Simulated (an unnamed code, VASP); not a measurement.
# GaN in two plane-wave programs

Wanted: the spread between two codes on one cell, functional and k mesh.

Program: the unnamed code. Level of theory: plane waves, with VASP 6.6.1 beside it; band structure at LDA and single point at LDA. Results are calculated unless marked as measured.

The database entry behind the starting cell differs from later determinations by our own check (about 0.3 % short, ideal inner coordinate), so it need not match the best structure at ambient conditions.

**1. Starting point**

The structure is hexagonal, space group P6_3mc (No. 186). Conventional cell: a = 3.180 Å, b = 3.180 Å, c = 5.166 Å, α = 90.00°, β = 90.00°, γ = 120.00°. Nearest to Ga lie 4 N at 1.94 to 1.95 Å. Nearest to N lie 4 Ga at 1.94 to 1.95 Å. Farther neighbours and most contacts between anions are not listed.

**2. VASP: band structure, LDA**

The same path points are solved in both programs, so levels can be compared one by one.

Lines of VASP's logs that name or quote its potential files are left out.

The input, INCAR:

```
SYSTEM = GaN
PREC = Accurate
ENCUT = 450
EDIFF = 1E-08
NELM = 100
ISMEAR = 0
SIGMA = 0.01
LREAL = .FALSE.
ALGO = Normal
GGA = CA
NBANDS = 24
LORBIT = 11
LWAVE = .TRUE.
LCHARG = .FALSE.
KPAR = 8
```

The input, POSCAR:

```
GaN
1.0
    3.1800000000      0.0000000000      0.0000000000
   -1.5900000000      2.7539607840      0.0000000000
    0.0000000000      0.0000000000      5.1660000000
Ga N
2 2
Direct
    0.6666666667      0.3333333333      0.4989852932
    0.3333333333      0.6666666667      0.9989852932
    0.6666666667      0.3333333333      0.8760147068
    0.3333333333      0.6666666667      0.3760147068
```

The input, KPOINTS:

```
Automatic mesh
0
Gamma
6 6 4
0 0 0
```

The input, KPOINTS_OPT:

```
Line mode
12
Line-mode
Reciprocal
  0.00000000   0.00000000   0.00000000 GAMMA
  0.50000000   0.00000000   0.00000000 M

  0.50000000   0.00000000   0.00000000 M
  0.33333333   0.33333333   0.00000000 K

  0.33333333   0.33333333   0.00000000 K
  0.00000000   0.00000000   0.00000000 GAMMA

  0.00000000   0.00000000   0.00000000 GAMMA
  0.00000000   0.00000000   0.50000000 A

  0.00000000   0.00000000   0.50000000 A
  0.50000000   0.00000000   0.50000000 L

  0.50000000   0.00000000   0.50000000 L
  0.33333333   0.33333333   0.50000000 H

  0.33333333   0.33333333   0.50000000 H
  0.00000000   0.00000000   0.50000000 A

  0.50000000   0.00000000   0.50000000 L
  0.50000000   0.00000000   0.00000000 M

  0.33333333   0.33333333   0.00000000 K
  0.33333333   0.33333333   0.50000000 H
```

Potentials, in the order of the species: Ga_d_GW and N_GW (LDA family, release 64).

Started as:

```sh
> mpirun -np 8 vasp_std
```

Numbers of over 12 decimals in the logs are rounded to 6 here.

Log:

```text
[banner, memory and clock lines left out]
running    8 mpi-ranks, on    1 nodes
 distrk:  each k-point on    1 cores,    8 groups
 distr:  one band on    1 cores,    1 groups

 POSCAR found type information on POSCAR GaN
 POSCAR found :  2 types and       4 ions
|                                                                             |
|           W    W    AA    RRRRR   N    N  II  N    N   GGGG   !!!           |
|           W    W   A  A   R    R  NN   N  II  NN   N  G    G  !!!           |
|           W    W  A    A  R    R  N N  N  II  N N  N  G       !!!           |
|           W WW W  AAAAAA  RRRRR   N  N N  II  N  N N  G  GGG   !            |
|           WW  WW  A    A  R   R   N   NN  II  N   NN  G    G                |
|           W    W  A    A  R    R  N    N  II  N    N   GGGG   !!!           |
|                                                                             |
|     For optimal performance we recommend to set                             |
|       NCORE = 2 up to number-of-cores-per-socket                            |
|     NCORE specifies how many cores store one orbital (NPAR=cpu/NCORE).      |
|     This setting can greatly improve the performance of VASP for DFT.       |
|     The default, NCORE=1 might be grossly inefficient on modern             |
|     multi-core architectures or massively parallel machines. Do your        |
|     Unfortunately you need to use the default for GW and RPA                |
|     calculations (for HF NCORE is supported but not extensively tested      |
|     yet).                                                                   |
|                                                                             |

 LDA part: xc-table for (Slater(with rela. corr.)+CA(PZ))
 , standard interpolation
 POSCAR, INCAR and KPOINTS ok, starting setup
 FFT: planning ... GRIDC
 FFT: planning ... GRID_SOFT
 FFT: planning ... GRID
 WAVECAR not read
 entering main loop
       N       E                     dE             d eps       ncg     rms          rms(c)
DAV:   1     0.385953670726E+03    0.38595E+03   -0.18554E+04  1008   0.233E+03
DAV:   2     0.199702478661E+02   -0.36598E+03   -0.35275E+03  1168   0.543E+02
DAV:   3    -0.298811726266E+02   -0.49851E+02   -0.49328E+02  1216   0.236E+02
DAV:   4    -0.318830288817E+02   -0.20019E+01   -0.19981E+01  1360   0.564E+01
DAV:   5    -0.319297506166E+02   -0.46722E-01   -0.46714E-01  1280   0.786E+00    0.158E+01
DAV:   6    -0.279406010065E+02    0.39891E+01   -0.12931E+01  1936   0.628E+01    0.736E+00
DAV:   7    -0.279438608445E+02   -0.32598E-02   -0.11819E+00  1320   0.120E+01    0.460E+00
DAV:   8    -0.279063752411E+02    0.37486E-01   -0.23608E-01  1696   0.715E+00    0.930E-01
DAV:   9    -0.278914624241E+02    0.14913E-01   -0.68917E-02  1640   0.554E+00    0.106E-01
DAV:  10    -0.278918130133E+02   -0.35059E-03   -0.57933E-03  1552   0.952E-01    0.360E-02
DAV:  11    -0.278918353566E+02   -0.22343E-04   -0.16550E-04  1560   0.216E-01    0.105E-02
DAV:  12    -0.278918353107E+02    0.45878E-07   -0.14329E-05  1440   0.110E-01    0.499E-03
DAV:  13    -0.278918349625E+02    0.34816E-06   -0.36857E-06  1488   0.224E-02    0.606E-04
DAV:  14    -0.278918349389E+02    0.23665E-07   -0.13616E-07  1528   0.536E-03    0.410E-04
DAV:  15    -0.278918349236E+02    0.15220E-07   -0.87437E-09   904   0.160E-03    0.256E-04
DAV:  16    -0.278918349149E+02    0.87075E-08   -0.10797E-08   768   0.212E-03
   1 F= -.27891835E+02 E0= -.27891835E+02  d E =-.311940E-69
 Start KPOINTS_OPT (optional k-point list driver)
k-point batch [1-21\108]
       N       E                     dE             ncg
DAV:   1     0.464434350133E+04   -0.15356E+05     1008
DAV:   2    -0.275781999645E+04   -0.74022E+04     1072
DAV:   3    -0.378234155245E+04   -0.10245E+04     1304
DAV:   4    -0.382230660806E+04   -0.39965E+02     1288
DAV:   5    -0.382367415213E+04   -0.13675E+01     1384
DAV:   6    -0.382372689973E+04   -0.52748E-01     1408
DAV:   7    -0.382372805946E+04   -0.11597E-02     1408
DAV:   8    -0.382372810529E+04   -0.45831E-04     1464
DAV:   9    -0.382372810624E+04   -0.94931E-06     1392
DAV:  10    -0.382372810626E+04   -0.22741E-07      976
DAV:  11    -0.382372810626E+04   -0.19563E-08      920
[...]
k-point batch [106-108\108]
       N       E                     dE             ncg
DAV:   1     0.249436739977E+05   -0.39114E+04      144
DAV:   2     0.238745347659E+05   -0.10691E+04      144
DAV:   3     0.237276797141E+05   -0.14686E+03      192
DAV:   4     0.237221544832E+05   -0.55252E+01      176
DAV:   5     0.237220014409E+05   -0.15304E+00      184
DAV:   6     0.237219912070E+05   -0.10234E-01      216
DAV:   7     0.237219911038E+05   -0.10313E-03      176
DAV:   8     0.237219910969E+05   -0.69726E-05      216
DAV:   9     0.237219910968E+05   -0.45191E-07      176
DAV:  10     0.237219910968E+05   -0.12151E-08      112
 writing wavefunctions
```

OUTCAR, selected parts (step 2):

```text
ion  position               nearest neighbor table
   1  0.667  0.333  0.499-   4 1.94   4 1.94   4 1.94   3 1.95
   2  0.333  0.667  0.999-   3 1.94   3 1.94   3 1.94   4 1.95
   3  0.667  0.333  0.876-   2 1.94   2 1.94   2 1.94   1 1.95
   4  0.333  0.667  0.376-   1 1.94   1 1.94   1 1.94   2 1.95

  LATTYP: Found a hexagonal cell.
 ALAT       =     3.1800000000
 C/A-ratio  =     1.6245283019

 Subroutine GETGRP returns: Found 12 space group operations
 (whereof  6 operations were pure point group operations)

The static configuration has the point symmetry C_3v.
 The point group associated with its full space group is C_6v.

 Found     21 irreducible k-points:

   k-points           NKPTS =     21   k-points in BZ     NKDIM =     21   number of bands    NBANDS=     24

   dimension x,y,z NGX =    24 NGY =   24 NGZ =   36
   dimension x,y,z NGXF=    48 NGYF=   48 NGZF=   72

   ENCUT  =  450.0 eV  33.07 Ry    5.75 a.u.   5.50  5.50  8.94*2*pi/ulx,y,z

   NELECT =      36.0000    total number of electrons

 k-points in reciprocal lattice and weights: Automatic mesh
   0.00000000  0.00000000  0.00000000       0.007
   0.16666667  0.00000000  0.00000000       0.042
   0.33333333  0.00000000  0.00000000       0.042
   0.50000000  0.00000000  0.00000000       0.021
   0.16666667  0.16666667  0.00000000       0.042
   0.33333333  0.16666667  0.00000000       0.083
   0.33333333  0.33333333  0.00000000       0.014
   0.00000000  0.00000000  0.25000000       0.014
   0.16666667  0.00000000  0.25000000       0.083
[...]
0.33333333  0.16666667  0.50000000       0.083
   0.33333333  0.33333333  0.50000000       0.014

 average (electrostatic) potential at core
       1 -64.8379       2 -64.8379       3 -64.4232       4 -64.4232

 E-fermi :   5.0935

 k-point     1 :       0.0000    0.0000    0.0000
  band No.  band energies     occupation
    ...
     14       3.9094      2.00000
     15       3.9094      2.00000
     16       4.9426      2.00000
     17       4.9708      2.00000
     18       4.9708      2.00000
     19       6.9720      0.00000
     20       9.1694      0.00000
     21      14.0919      0.00000
     22      14.7104      0.00000
     23      14.7104      0.00000
    ...

 k-point     2 :       0.1667    0.0000    0.0000
  band No.  band energies     occupation
    ...
     14       2.1954      2.00000
     15       3.2577      2.00000
     16       3.3860      2.00000
     17       4.6485      2.00000
     18       4.7235      2.00000
     19       8.4534      0.00000
     20      10.4414      0.00000
     21      13.0081      0.00000
     22      13.7827      0.00000
     23      15.2946      0.00000
    ...

 k-point     3 :       0.3333    0.0000    0.0000
  band No.  band energies     occupation
    ...
     14      -0.0055      2.00000
     15       1.0336      2.00000
     16       2.5331      2.00000
     17       3.6819      2.00000
     18       4.2063      2.00000
     19       9.8062      0.00000
     20      10.6198      0.00000
     21      11.5956      0.00000
     22      13.3228      0.00000
     23      15.1805      0.00000
    ...

  Total       -1.5225266     -1.5225266     -1.2394976      0.0000000     -0.0000000      0.0000000
  in kB      -53.9183009    -53.9183009    -43.8951968      0.0000000     -0.0000000      0.0000000
  external PRESSURE =     -50.5772662 kB  Pullay stress =       0.0000000 kB

  energy-cutoff  :      450.00
  volume of cell :       45.24
      direct lattice vectors                 reciprocal lattice vectors
     3.180000000  0.000000000  0.000000000     0.314465409  0.181556688  0.000000000
    -1.590000000  2.753960784  0.000000000     0.000000000  0.363113377  0.000000000
     0.000000000  0.000000000  5.166000000     0.000000000  0.000000000  0.193573364

 POSITION                                       TOTAL-FORCE (eV/Angst)
 -----------------------------------------------------------------------------------
      1.59000      0.91799      2.57776         0.000000     -0.000000      0.000275
     -0.00000      1.83597      5.16076        -0.000000      0.000000      0.000275
      1.59000      0.91799      4.52549        -0.000000      0.000000     -0.000275
     -0.00000      1.83597      1.94249         0.000000     -0.000000     -0.000275
 -----------------------------------------------------------------------------------
    total drift:                               -0.000000     -0.000000     -0.001136

  FREE ENERGIE OF THE ION-ELECTRON SYSTEM (eV)
  ---------------------------------------------------
  free  energy   TOTEN  =       -27.8918349149 eV

  energy  without entropy=      -27.8918349149  energy(sigma->0) =      -27.89183491

 total charge
# of ion       s       p       d       tot
------------------------------------------
    1        0.790   0.921  10.132  11.843
    2        0.790   0.921  10.132  11.843
    3        1.186   2.452   0.000   3.637
    4        1.186   2.452   0.000   3.637
--------------------------------------------------
tot          3.952   6.744  20.264  30.960

[... 3 further parts left out ...]
```

The run ends at a pressure of -5.06 GPa, with forces up to 2.8e-4 eV/Å.

**3. The unnamed code: band structure, LDA**

The unnamed code runs on its default PAW (the set named soft_2) files.

The same cell, functional (in two slightly different forms), mesh and smearing now go to the unnamed code, which takes its cutoff from its data sets.

The input, input.yaml:

```yaml
crystal:
  lattice:
    - [3.18, 0.0, 0.0]
    - [-1.59, 2.753960784, 0.0]
    - [0.0, 0.0, 5.166]
  atoms:
    - { symbol: Ga, position: [0.6666666667, 0.3333333333, 0.4989852932] }
    - { symbol: Ga, position: [0.3333333333, 0.6666666667, 0.9989852932] }
    - { symbol: "N", position: [0.6666666667, 0.3333333333, 0.8760147068] }
    - { symbol: "N", position: [0.3333333333, 0.6666666667, 0.3760147068] }
hamiltonian:
  xc: lda
  pseudopotentials: { kind: paw }
kpoints:
  mp_grid: { grid: [6, 6, 4] }
  band_path:
    path:
      - [0.0, 0.0, 0.0]
      - [0.13636, 0.0, 0.0]
      - [0.31818, 0.0, 0.0]
      - [0.5, 0.0, 0.0]
      - [0.4697, 0.06061, 0.0]
      - [0.40909, 0.18182, 0.0]
      - [0.34848, 0.30303, 0.0]
      - [0.30303, 0.30303, 0.0]
      - [0.18182, 0.18182, 0.0]
      - [0.06061, 0.06061, 0.0]
      - [0.0, 0.0, 0.0]
      - [0.0, 0.0, 0.18182]
      - [0.0, 0.0, 0.36364]
      - [0.0, 0.0, 0.5]
      - [0.13636, 0.0, 0.5]
      - [0.31818, 0.0, 0.5]
      - [0.5, 0.0, 0.5]
      - [0.4697, 0.06061, 0.5]
      - [0.40909, 0.18182, 0.5]
      - [0.34848, 0.30303, 0.5]
      - [0.30303, 0.30303, 0.5]
      - [0.18182, 0.18182, 0.5]
      - [0.06061, 0.06061, 0.5]
      - [0.5, 0.0, 0.5]
      - [0.5, 0.0, 0.31818]
      - [0.5, 0.0, 0.13636]
      - [0.5, 0.0, 0.0]
      - [0.33333, 0.33333, 0.13636]
      - [0.33333, 0.33333, 0.31818]
      - [0.33333, 0.33333, 0.5]
    npoints: 1
scf:
  occupations: { method: gaussian, width: 0.01 }
  n_extra_bands: 8
output:
  forces: true
  stress: true
  eigenvalues: true
```

Started as:

```sh
> dft run input.yaml --threads 2 --pin off --max-ram 4608MiB --backend cpu --events-out ev --progress --plain --runs-dir out
```

Log:

```text
scf.n_extra_bands = 8 over 18 filled bands (N_el = 36.0): the run solves 26 bands
Engine: dft, aarch64-unknown-linux-gnu
Pseudopotentials: kind: paw
Pseudopotential: Ga, paw, valence charge 13, recommended cutoff 420 eV (normal), Ga.paw
Pseudopotential: N, paw, valence charge 5, recommended cutoff 420 eV (normal), N.paw
Functional definition: SPW92
  exchange = slater_x
  correlation = pw_c
Crystal: 4 atoms, lattice volume = 45.242 Å³
Basis set: ecut = 420 eV, 881 PW (Γ)
Bands: 26, of which v1, the nominal top of the filled ones, is band 18 counted from 1 (17 counted from 0)
Symmetry: 12 space group operations
Space group: P63mc (ITA 186), of the structure as read, at distance tolerance 3.6e-5 Å
k-points: 21 of 144 (time reversal used)
Non-local potential: Ga, projectors of the file, l = 0: 2, l = 1: 2, l = 2: 3, l = 3: 1
Non-local potential: N, projectors of the file, l = 0: 2, l = 1: 2, l = 2: 1
PAW form: soft (Blöchl's): semilocal exchange-correlation on the pseudo side does not see the compensation charge
PAW frozen core: Ga, regenerated for the run's functional, and the local potential with it (the file was generated under x = pbe(κ = 0.804, μ = 0.219515), c = pbe(β = 0.066725))
PAW frozen core: N, regenerated for the run's functional, and the local potential with it (the file was generated under x = pbe(κ = 0.804, μ = 0.219515), c = pbe(β = 0.066725))
PAW one-centre angular grid: Ga, 590 points (default); XC on 64 Gauss nodes
PAW one-centre angular grid: N, 110 points (default); XC on 64 Gauss nodes
Initial density: superposition of atomic densities (neutral atoms: chi_scale 0, normalization atom), corrected by the library's trained network
Initial wavefunctions: pseudopotential atomic-orbital guess
Functional: x = slater, c = lda
SCF iter   1: F=—  HF=-8164.192290 eV  |F-HF|=—  |Δ(HF+E_count)|=         —  Δρ=1.34e-2  dr2=7.76e-2  ethr=1.77e-3  ⟨swp⟩=5.1  Hψ=2255  notcnv=0
preconditioner: auto → Resta (q_TF=auto, 2.626 Å⁻¹)  ε∞=4.1  [insulator: Δε(μ)=1.881 eV  Ē_g=18.743 eV  σ=0.010 eV  W_gap=1.00  n_scr=22 (ndim 8)  ℏωp=33.1 eV  f_vac=0.009  D(μ)=0.00/eV (n_scr^D=0)  ε∞_Penn≈4.1]
SCF iter   2: F=—  HF=-8164.174959 eV  |F-HF|=—  |Δ(HF+E_count)|=   1.73e-2  Δρ=6.28e-3  dr2=1.96e-2  ethr=2.16e-4  ⟨swp⟩=2.0  Hψ=821  notcnv=0  defer=50
SCF iter   3: F=—  HF=-8164.170007 eV  |F-HF|=—  |Δ(HF+E_count)|=   4.95e-3  Δρ=1.71e-3  dr2=5.54e-4  ethr=5.44e-5  ⟨swp⟩=2.8  Hψ=898  notcnv=0  defer=55
SCF iter   4: F=—  HF=-8164.169358 eV  |F-HF|=—  |Δ(HF+E_count)|=   6.50e-4  Δρ=5.85e-4  dr2=7.47e-5  ethr=1.54e-6  ⟨swp⟩=2.0  Hψ=980  notcnv=0  defer=55
SCF iter   5: F=—  HF=-8164.169336 eV  |F-HF|=—  |Δ(HF+E_count)|=   2.20e-5  Δρ=5.48e-5  dr2=1.37e-6  ethr=2.07e-7  ⟨swp⟩=2.0  Hψ=869  notcnv=0  defer=55
SCF iter   6: F=-8164.169336 eV  HF=-8164.169336 eV  |F-HF|=5.78e-9  |Δ(HF+E_count)|=   5.34e-8  Δρ=1.53e-5  dr2=9.50e-8  ethr=2.78e-10  ⟨swp⟩=7.6  Hψ=2404  notcnv=0
SCF 1 converged in 6 iterations: F = -8164.169336 eV  dr2 = 9.50e-8
  greatest PAW one-centre occupation: 0.996 electrons in one spin orbital (limit 2), on the Ga atom at site 0 (counted from 0), in its partial waves of l = 2
NSCF: frozen V_eff on 30 k-points
SCF converged after 6 iterations
Free energy (F): -8164.169336 eV
Harris-Foulkes:  -8164.169336 eV  (|F-HF|=5.78e-9)
Internal energy: -8164.169336 eV  (E = F + TS)
E sigma→0 (E₀):  -8164.169336 eV
Fermi energy:    10.465506 eV
--- Per-component energies (eV) ---
  E_band       = -20.292360
  E_kinetic    = 494.161712
  E_local      = -3895.778039  (includes V_loc(G=0)·N_el)
  E_nonlocal   = 955.258620
  E_hartree    = 1788.379462
  E_xc         = -255.703475
  E_vxc        = -268.456328  (∫ρ·V_xc dr)
  E_paw        = -4070.319088  (= ΣΔE_a)
  E_vpaw       = -882.245277  (= ΣTr[D̂ρ^β])
  E_aug_tail   = 0.000014  (compensation charges beyond the density's cutoff)
  E_ewald      = -3183.785590
  E_core_change = 3.617048  (= ΣΔE_core)
  E_smearing   = -0.000000  (= −TS)
  E_closure    = -0.000000  (closes the sum)
  Σ components = -8164.169336   (vs F -8164.169336, Δ=0.00e0)
--- Forces (eV/Å), atoms counted from 1 ---
  atom   1  Ga     0.00000000    -0.00000000    -0.00113982
  atom   2  Ga     0.00000000     0.00000000    -0.00113982
  atom   3  N      0.00000000    -0.00000000     0.00113622
  atom   4  N      0.00000000     0.00000000     0.00113622
  max |Σ_I F_I| component: 7.20e-6 eV/Å
--- Stress (GPa, compression-positive) ---
       -4.812231       0.000000      -0.000000
        0.000000      -4.812231       0.000000
       -0.000000       0.000000      -3.823988
  P = ⅓ Tr σ = -4.4828 GPa (-44.828 kbar)
--- Band table (eV; the first three rows and the last of 21) ---
  k-point 0: bands = [... 14 lower, 8.4095, 9.4450, 9.4732, 9.4732, 11.4578, 13.6586, 18.5887, 19.2203, ... 4 higher]
  k-point 1: bands = [... 14 lower, 8.5575, 8.5575, 9.3101, 9.3101, 12.6247, 13.7771, 18.1932, 18.9016, ... 4 higher]
  k-point 2: bands = [... 14 lower, 8.9273, 8.9273, 8.9273, 8.9273, 13.7124, 13.7124, 17.8392, 17.8392, ... 4 higher]
  k-point 20: bands = [... 14 lower, 5.1826, 5.1826, 7.9797, 7.9797, 15.8477, 15.8477, 16.6939, 16.6939, ... 4 higher]
```

It took 3.7 s on 2 threads of Arm Neoverse N1, shared host; peak memory 0.31 GiB.

**4. Differences**

Known differences besides the PAW data sets themselves: the two LDA forms differ slightly; the cutoff is 420 eV in the unnamed code and 450 eV in VASP; the unnamed code makes its cores anew for this functional, VASP keeps those of its LDA data sets. Total energies have different zeros and are not compared.

Compared:

```
                     quantity  unnamed  VASP  difference
gap over the path points (eV)   1.985  2.001      -0.017
```

Levels at points of the path, from each program's valence-band top (eV; 4 filled, then empty):

```
k (reciprocal lattice)                                 unnamed                                    VASP
     0.000 0.000 0.000    -1.06 -0.03 0.00 0.00 1.99 4.18 9.12    -1.06 -0.03 0.00 0.00 2.00 4.20 9.12
     0.136 0.000 0.000  -1.43 -1.30 -0.22 -0.17 3.13 5.16 8.38  -1.43 -1.30 -0.22 -0.17 3.15 5.18 8.38
     0.318 0.000 0.000  -3.77 -2.37 -1.18 -0.72 4.76 5.68 6.75  -3.76 -2.37 -1.18 -0.72 4.77 5.69 6.74
     0.500 0.000 0.000  -4.29 -2.81 -2.26 -1.02 4.92 5.54 5.96  -4.29 -2.81 -2.26 -1.01 4.92 5.54 5.96
     0.470 0.061 0.000  -4.26 -2.98 -2.27 -1.17 5.17 5.68 5.92  -4.26 -2.98 -2.28 -1.17 5.17 5.68 5.93
     0.409 0.182 0.000  -4.41 -3.62 -2.45 -2.04 5.44 6.71 6.73  -4.40 -3.63 -2.45 -2.04 5.43 6.73 6.73
     0.348 0.303 0.000  -5.28 -3.21 -2.88 -2.74 5.05 7.61 7.83  -5.27 -3.21 -2.88 -2.74 5.04 7.63 7.85
     0.303 0.303 0.000  -4.97 -3.43 -2.67 -2.67 5.12 7.46 7.89  -4.97 -3.43 -2.67 -2.67 5.10 7.47 7.91
     0.182 0.182 0.000  -4.03 -2.73 -1.24 -1.08 5.26 6.75 7.15  -4.02 -2.73 -1.24 -1.08 5.27 6.75 7.16
     0.061 0.061 0.000  -1.37 -0.83 -0.14 -0.12 2.78 4.84 8.85  -1.37 -0.82 -0.14 -0.12 2.80 4.86 8.85
```

Among the levels compared (up to four filled and three empty ones at each point), filled levels agree within 5 meV and empty ones within 19 meV.

(Part 1 of 2 ends here.)

[Lines on the potential files, build, host, timing and source positions are cut from VASP's logs without a mark.]

[Logs are printed without paths, hosts, clocks, repeated set-up lines and the standing remarks that a program may print on its own settings, such as how far it seeks lower states.]

[Hosts, paths, dates, database ids (printed as entryN), source tags and the programs' standing remarks are cut or masked in the printed files.]
